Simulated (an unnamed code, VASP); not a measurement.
## K2Te in two plane-wave programs

Wanted: the spread between two codes on one cell, functional and k mesh. The cell is taken from a series of VASP runs on this material, whose earlier steps may have relaxed, scaled or displaced it; both programs get it as it stands.

Calculated with the unnamed code; plane waves, with VASP 6.6.1 beside it; zone-centre phonons at LDA.

### 1. Starting point

Symmetry: Fm-3m, No. 225, cubic system. Conventional cell: a = 8.152 Å, b = 8.152 Å, c = 8.152 Å, α = 90.00°, β = 90.00°, γ = 90.00°. Nearest to K lie 4 Te at 3.53 Å. Nearest to Te lie 8 K at 3.53 Å. Farther neighbours and most contacts between anions are not listed.

### 2. VASP: zone-centre phonons, LDA

Second derivatives magnify differences that forces hide, and they need a tight electronic threshold.

Lines of VASP's logs that name or quote its potential files are left out.

The input, INCAR:

```
SYSTEM = K2Te
PREC = Accurate
ENCUT = 400
EDIFF = 1E-08
NELM = 100
ISMEAR = 0
SIGMA = 0.02
LREAL = .FALSE.
ALGO = Normal
GGA = CA
NBANDS = 18
LORBIT = 11
LWAVE = .FALSE.
LCHARG = .FALSE.
KPAR = 4
IBRION = 8
LEPSILON = .TRUE.
```

The input, POSCAR:

```
K2Te
1.0
    0.0000000000      4.0760000000      4.0760000000
    4.0760000000      0.0000000000      4.0760000000
    4.0760000000      4.0760000000      0.0000000000
K Te
2 1
Direct
    0.2500000000      0.2500000000      0.2500000000
    0.7500000000      0.7500000000      0.7500000000
    0.0000000000      0.0000000000      0.0000000000
```

The input, KPOINTS:

```
Automatic mesh
0
Gamma
8 8 8
0 0 0
```

The projector-augmented-wave data sets are K_sv and Te (LDA family, release 64).

Started as:

```sh
mpirun -np 4 vasp_std
```

Numbers of over 12 decimals in the logs are rounded to 6 here.

The log of the run:

```text
[banner, memory and clock lines left out]
running    4 mpi-ranks, on    1 nodes
 distrk:  each k-point on    1 cores,    4 groups
 distr:  one band on    1 cores,    1 groups

 POSCAR found type information on POSCAR K Te
 POSCAR found :  2 types and       3 ions
 LDA part: xc-table for (Slater(with rela. corr.)+CA(PZ))
 , standard interpolation
 POSCAR, INCAR and KPOINTS ok, starting setup
 FFT: planning ... GRIDC
 FFT: planning ... GRID_SOFT
 FFT: planning ... GRID
 WAVECAR not read
 entering main loop
       N       E                     dE             d eps       ncg     rms          rms(c)
DAV:   1     0.129273687755E+03    0.12927E+03   -0.90764E+03  1052   0.892E+02
DAV:   2     0.990753260613E+00   -0.12828E+03   -0.12568E+03  1122   0.283E+02
DAV:   3    -0.958711786078E+01   -0.10578E+02   -0.10546E+02  1976   0.615E+01
DAV:   4    -0.987920381474E+01   -0.29209E+00   -0.29194E+00  1462   0.965E+00
DAV:   5    -0.989378805460E+01   -0.14584E-01   -0.14583E-01  1654   0.152E+00    0.481E+00
DAV:   6    -0.931768380559E+01    0.57610E+00   -0.12182E+00  1122   0.314E+00    0.380E+00
DAV:   7    -0.921430668191E+01    0.10338E+00   -0.67671E-01  1302   0.221E+00    0.204E+00
DAV:   8    -0.921895859191E+01   -0.46519E-02   -0.10448E-01  1222   0.143E+00    0.399E-01
DAV:   9    -0.921619930466E+01    0.27593E-02   -0.20267E-02  1634   0.452E-01    0.159E-01
DAV:  10    -0.921705146356E+01   -0.85216E-03   -0.21205E-03  1260   0.176E-01    0.623E-02
DAV:  11    -0.921715942924E+01   -0.10797E-03   -0.77970E-04  1348   0.927E-02    0.371E-02
DAV:  12    -0.921716648904E+01   -0.70598E-05   -0.51520E-05  1564   0.247E-02    0.286E-02
DAV:  13    -0.921717732940E+01   -0.10840E-04   -0.97762E-06  1360   0.154E-02    0.727E-03
DAV:  14    -0.921717731243E+01    0.16968E-07   -0.10818E-06  1438   0.376E-03    0.430E-03
DAV:  15    -0.921717726287E+01    0.49559E-07   -0.28763E-07  1606   0.359E-03    0.114E-03
DAV:  16    -0.921717726064E+01    0.22326E-08   -0.95738E-08  1178   0.124E-03
   1 F= -.92171773E+01 E0= -.92171773E+01  d E =-.365929E-11
 Linear response reoptimize wavefunctions to high precision
DAV:   1    -0.921717726117E+01   -0.53410E-09   -0.86921E-09  1482   0.564E-04
DAV:   2    -0.921717726111E+01    0.64574E-10   -0.14575E-10   698   0.755E-05
 Linear response G [H, r] |phi>, progress :
  Direction:   1
       N       E                     dE             d eps       ncg     rms
RMM:   1    -0.816663295138E+02   -0.81666E+02    0.73338E+02  2065   0.124E+02
RMM:   2    -0.838440914652E+02   -0.21778E+01   -0.19678E+01  2133   0.280E+01
RMM:   3    -0.846262647920E+02   -0.78217E+00   -0.55660E+00  2523   0.910E+00
RMM:   4    -0.847690358303E+02   -0.14277E+00   -0.15456E+00  2591   0.337E+00
RMM:   5    -0.848212797087E+02   -0.52244E-01   -0.52086E-01  2591   0.168E+00
RMM:   6    -0.848294058878E+02   -0.81262E-02   -0.14850E-01  2655   0.897E-01
RMM:   7    -0.848330072609E+02   -0.36014E-02   -0.29158E-02  2669   0.504E-01
RMM:   8    -0.848335054827E+02   -0.49822E-03    0.16878E-02  2671   0.284E-01
RMM:   9    -0.848338504027E+02   -0.34492E-03    0.85837E-03  2688   0.165E-01
RMM:  10    -0.848339214301E+02   -0.71027E-04    0.57200E-03  2675   0.984E-02
RMM:  11    -0.848339635363E+02   -0.42106E-04    0.60120E-03  2618   0.582E-02
RMM:  12    -0.848339723931E+02   -0.88568E-05    0.97721E-04  2527   0.363E-02
RMM:  13    -0.848339756142E+02   -0.32211E-05    0.20080E-03  2464   0.232E-02
RMM:  14    -0.848339782786E+02   -0.26644E-05    0.84495E-05  2410   0.155E-02
RMM:  15    -0.848339767890E+02    0.14896E-05    0.72424E-04  2380   0.111E-02
RMM:  16    -0.848339786204E+02   -0.18314E-05   -0.33988E-04  2332   0.838E-03
RMM:  17    -0.848339775797E+02    0.10407E-05   -0.70893E-05  2302   0.678E-03
RMM:  18    -0.848339816700E+02   -0.40902E-05   -0.29294E-06  2273   0.583E-03
RMM:  19    -0.848339794913E+02    0.21786E-05    0.19122E-04  2262   0.523E-03
RMM:  20    -0.848339802287E+02   -0.73740E-06   -0.45553E-04  2268   0.488E-03
RMM:  21    -0.848339798207E+02    0.40803E-06    0.63557E-06  2258   0.465E-03
RMM:  22    -0.848339790931E+02    0.72756E-06   -0.82139E-04  2219   0.449E-03
RMM:  23    -0.848339781141E+02    0.97902E-06   -0.15110E-04  2185   0.442E-03
RMM:  24    -0.848339790111E+02   -0.89702E-06   -0.12362E-04  2162   0.438E-03
 Linear response G [H, r] |phi>, progress :
  Direction:   2
       N       E                     dE             d eps       ncg     rms
RMM:   1    -0.805367051343E+02   -0.80537E+02    0.74522E+02  2074   0.122E+02
RMM:   2    -0.837992757755E+02   -0.32626E+01   -0.18880E+01  2124   0.273E+01
RMM:   3    -0.846325979426E+02   -0.83332E+00   -0.57238E+00  2514   0.907E+00
RMM:   4    -0.847736777271E+02   -0.14108E+00   -0.17053E+00  2598   0.350E+00
RMM:   5    -0.848259038910E+02   -0.52226E-01   -0.54759E-01  2587   0.172E+00
RMM:   6    -0.848352752793E+02   -0.93714E-02   -0.16647E-01  2646   0.949E-01
[...]
RMM:   2    -0.118395933143E+01   -0.10202E+00   -0.20356E-01  4711   0.139E+00    0.286E+00
RMM:   3    -0.102963890815E+01    0.15432E+00   -0.22975E-01  3860   0.197E+00    0.142E+00
RMM:   4    -0.104707196767E+01   -0.17433E-01   -0.22111E-01  4147   0.183E+00    0.342E-01
RMM:   5    -0.108505393061E+01   -0.37982E-01   -0.51097E-02  4605   0.765E-01    0.690E-02
[...]
RMM:  31    -0.109383726596E+01   -0.26414E-08   -0.22701E-05  2329   0.262E-04    0.308E-05
 change of polarisation eV/A/(eV/A) component  2 :     0.190     1.938    -0.064
 dielectric tensor                  component  2 :     0.254     3.590    -0.085
 Linear response to external field, progress :
  Direction:   3
       N       E                     dE             d eps       ncg     rms          rms(c)
RMM:   1    -0.108196006482E+01   -0.10820E+01   -0.26076E+00  4737   0.475E+00
RMM:   2    -0.118396234528E+01   -0.10200E+00   -0.20358E-01  4717   0.139E+00    0.286E+00
RMM:   3    -0.102961289325E+01    0.15435E+00   -0.22976E-01  3859   0.197E+00    0.142E+00
RMM:   4    -0.104703179570E+01   -0.17419E-01   -0.22101E-01  4146   0.183E+00    0.342E-01
RMM:   5    -0.108504731936E+01   -0.38016E-01   -0.50964E-02  4608   0.765E-01    0.689E-02
RMM:   6    -0.109095232196E+01   -0.59050E-02   -0.19580E-02  4978   0.358E-01    0.645E-02
RMM:   7    -0.109290283759E+01   -0.19505E-02   -0.86211E-03  4915   0.171E-01    0.547E-02
RMM:   8    -0.109309483728E+01   -0.19200E-03   -0.58116E-03  4905   0.101E-01    0.819E-03
RMM:   9    -0.109393471933E+01   -0.83988E-03   -0.32390E-03  5234   0.585E-02    0.667E-03
RMM:  10    -0.109395294507E+01   -0.18226E-04   -0.18625E-03  5358   0.325E-02    0.257E-03
RMM:  11    -0.109391215803E+01    0.40787E-04   -0.10531E-03  5172   0.197E-02    0.227E-03
RMM:  12    -0.109388013487E+01    0.32023E-04   -0.63072E-04  5445   0.121E-02    0.249E-03
RMM:  13    -0.109384399791E+01    0.36137E-04   -0.41894E-04  4862   0.791E-03    0.850E-04
RMM:  14    -0.109384580129E+01   -0.18034E-05   -0.24340E-04  5372   0.486E-03    0.712E-04
[...]
RMM:  23    -0.109383482943E+01    0.43323E-06   -0.11690E-05  3254   0.320E-04    0.501E-05
RMM:  24    -0.109383486316E+01   -0.33731E-07   -0.80550E-06  2954   0.292E-04    0.836E-05
RMM:  25    -0.109383457038E+01    0.29278E-06   -0.76682E-06  2672   0.273E-04    0.649E-05
RMM:  26    -0.109383434714E+01    0.22324E-06   -0.65863E-06  2642   0.264E-04    0.441E-05
RMM:  27    -0.109383410515E+01    0.24198E-06   -0.61916E-06  2635   0.259E-04    0.196E-05
RMM:  28    -0.109383405441E+01    0.50747E-07   -0.55599E-06  2489   0.254E-04    0.172E-05
RMM:  29    -0.109383399810E+01    0.56304E-07   -0.53813E-06  2472   0.252E-04    0.125E-05
RMM:  30    -0.109383391697E+01    0.81136E-07   -0.57403E-06  2403   0.250E-04    0.852E-06
 change of polarisation eV/A/(eV/A) component  3 :     0.014     0.093     1.938
 dielectric tensor                  component  3 :     0.018     0.125     3.590
 Linear response DOF=           2
 Linear response progress:
  Degree of freedom:   1/  2
       N       E                     dE             d eps       ncg     rms          rms(c)
RMM:   1    -0.319180825522E+00   -0.31918E+00    0.24725E-01  4865   0.439E+00
RMM:   2    -0.313323317189E+00    0.58575E-02   -0.41531E-02  6309   0.117E+00    0.581E-02
RMM:   3    -0.315079869489E+00   -0.17566E-02   -0.45169E-03  7329   0.321E-01    0.422E-02
RMM:   4    -0.315163942670E+00   -0.84073E-04   -0.22708E-04  8220   0.648E-02    0.264E-02
RMM:   5    -0.315200347103E+00   -0.36404E-04   -0.31039E-05  8100   0.259E-02    0.195E-03
RMM:   6    -0.315200443472E+00   -0.96369E-07   -0.82409E-06  8943   0.111E-02    0.197E-03
RMM:   7    -0.315198299094E+00    0.21444E-05   -0.19358E-06  8678   0.421E-03    0.967E-04
RMM:   8    -0.315194491961E+00    0.38071E-05   -0.11194E-06  8550   0.211E-03    0.172E-04
RMM:   9    -0.315195120905E+00   -0.62894E-06    0.76494E-07  8832   0.118E-03    0.210E-04
RMM:  10    -0.315194385711E+00    0.73519E-06   -0.35689E-07  8849   0.722E-04    0.555E-05
RMM:  11    -0.315194271412E+00    0.11430E-06    0.77905E-07  8952   0.465E-04    0.247E-05
RMM:  12    -0.315194285796E+00   -0.14384E-07   -0.20243E-07  8799   0.332E-04    0.192E-05
RMM:  13    -0.315194264251E+00    0.21545E-07    0.37758E-07  9036   0.249E-04    0.238E-05
RMM:  14    -0.315194282312E+00   -0.18061E-07   -0.11395E-07  8550   0.199E-04    0.343E-05
RMM:  15    -0.315194199674E+00    0.82638E-07    0.12720E-07  7389   0.173E-04    0.224E-05
RMM:  16    -0.315194151921E+00    0.47753E-07   -0.49744E-08  7813   0.150E-04    0.227E-05
RMM:  17    -0.315194126851E+00    0.25070E-07    0.24705E-08  8023   0.135E-04    0.188E-05
RMM:  18    -0.315194086667E+00    0.40184E-07   -0.40316E-08  7887   0.127E-04    0.160E-05
RMM:  19    -0.315194091004E+00   -0.43368E-08   -0.16077E-08  7641   0.120E-04    0.139E-05
 first order change of Fermi-energy   0.33518E-01
 force on displaced ion       1 direction 1 :  -1.205   0.000   0.000
 Born effective charge ion    1 direction 1 :   0.961   0.000   0.000
 Linear response progress:
  Degree of freedom:   2/  2
       N       E                     dE             d eps       ncg     rms          rms(c)
RMM:   1    -0.557675135656E-01   -0.55768E-01    0.54842E-02  4520   0.629E-01
RMM:   2    -0.549314808399E-01    0.83603E-03   -0.38168E-03  4245   0.205E-01    0.894E-02
RMM:   3    -0.550932023058E-01   -0.16172E-03   -0.43321E-04  4154   0.782E-02    0.541E-02
RMM:   4    -0.553061308286E-01   -0.21293E-03   -0.11132E-04  4035   0.392E-02    0.167E-02
RMM:   5    -0.554055769171E-01   -0.99446E-04   -0.27350E-05  4340   0.188E-02    0.452E-03
RMM:   6    -0.553996388325E-01    0.59381E-05   -0.56044E-06  4381   0.739E-03    0.216E-03
RMM:   7    -0.554017100383E-01   -0.20712E-05   -0.15488E-06  4750   0.326E-03    0.602E-04
RMM:   8    -0.553997013868E-01    0.20087E-05    0.72481E-07  5050   0.144E-03    0.211E-04
RMM:   9    -0.553994131047E-01    0.28828E-06    0.67049E-07  5148   0.721E-04    0.333E-04
RMM:  10    -0.553993241224E-01    0.88982E-07    0.44509E-06  5181   0.373E-04    0.121E-04
RMM:  11    -0.553993047662E-01    0.19356E-07   -0.75119E-07  5440   0.212E-04    0.130E-04
RMM:  12    -0.553992045475E-01    0.10022E-06    0.10131E-06  4966   0.141E-04    0.129E-05
RMM:  13    -0.553992136640E-01   -0.91165E-08   -0.64036E-07  5130   0.102E-04    0.525E-06
RMM:  14    -0.553992100547E-01    0.36094E-08    0.40571E-07  5380   0.773E-05    0.592E-06
RMM:  15    -0.553992089562E-01    0.10985E-08   -0.40630E-08  5101   0.642E-05    0.545E-06
 first order change of Fermi-energy   0.62536E-01
 force on displaced ion       3 direction 1 :  -1.684   0.000   0.000
 Born effective charge ion    3 direction 1 :  -1.921   0.000   0.000
 Born effective charges drift removed
 Linear response finished
```

[end of part 1 of 2]

[Lines on the potential files, build, host, timing and source positions are cut from VASP's logs without a mark.]

[Logs are printed without paths, hosts, clocks, repeated set-up lines and the standing remarks that a program may print on its own settings, such as how far it seeks lower states.]

[Hosts, paths, dates, database ids (printed as entryN), source tags and the programs' standing remarks are cut or masked in the printed files.]
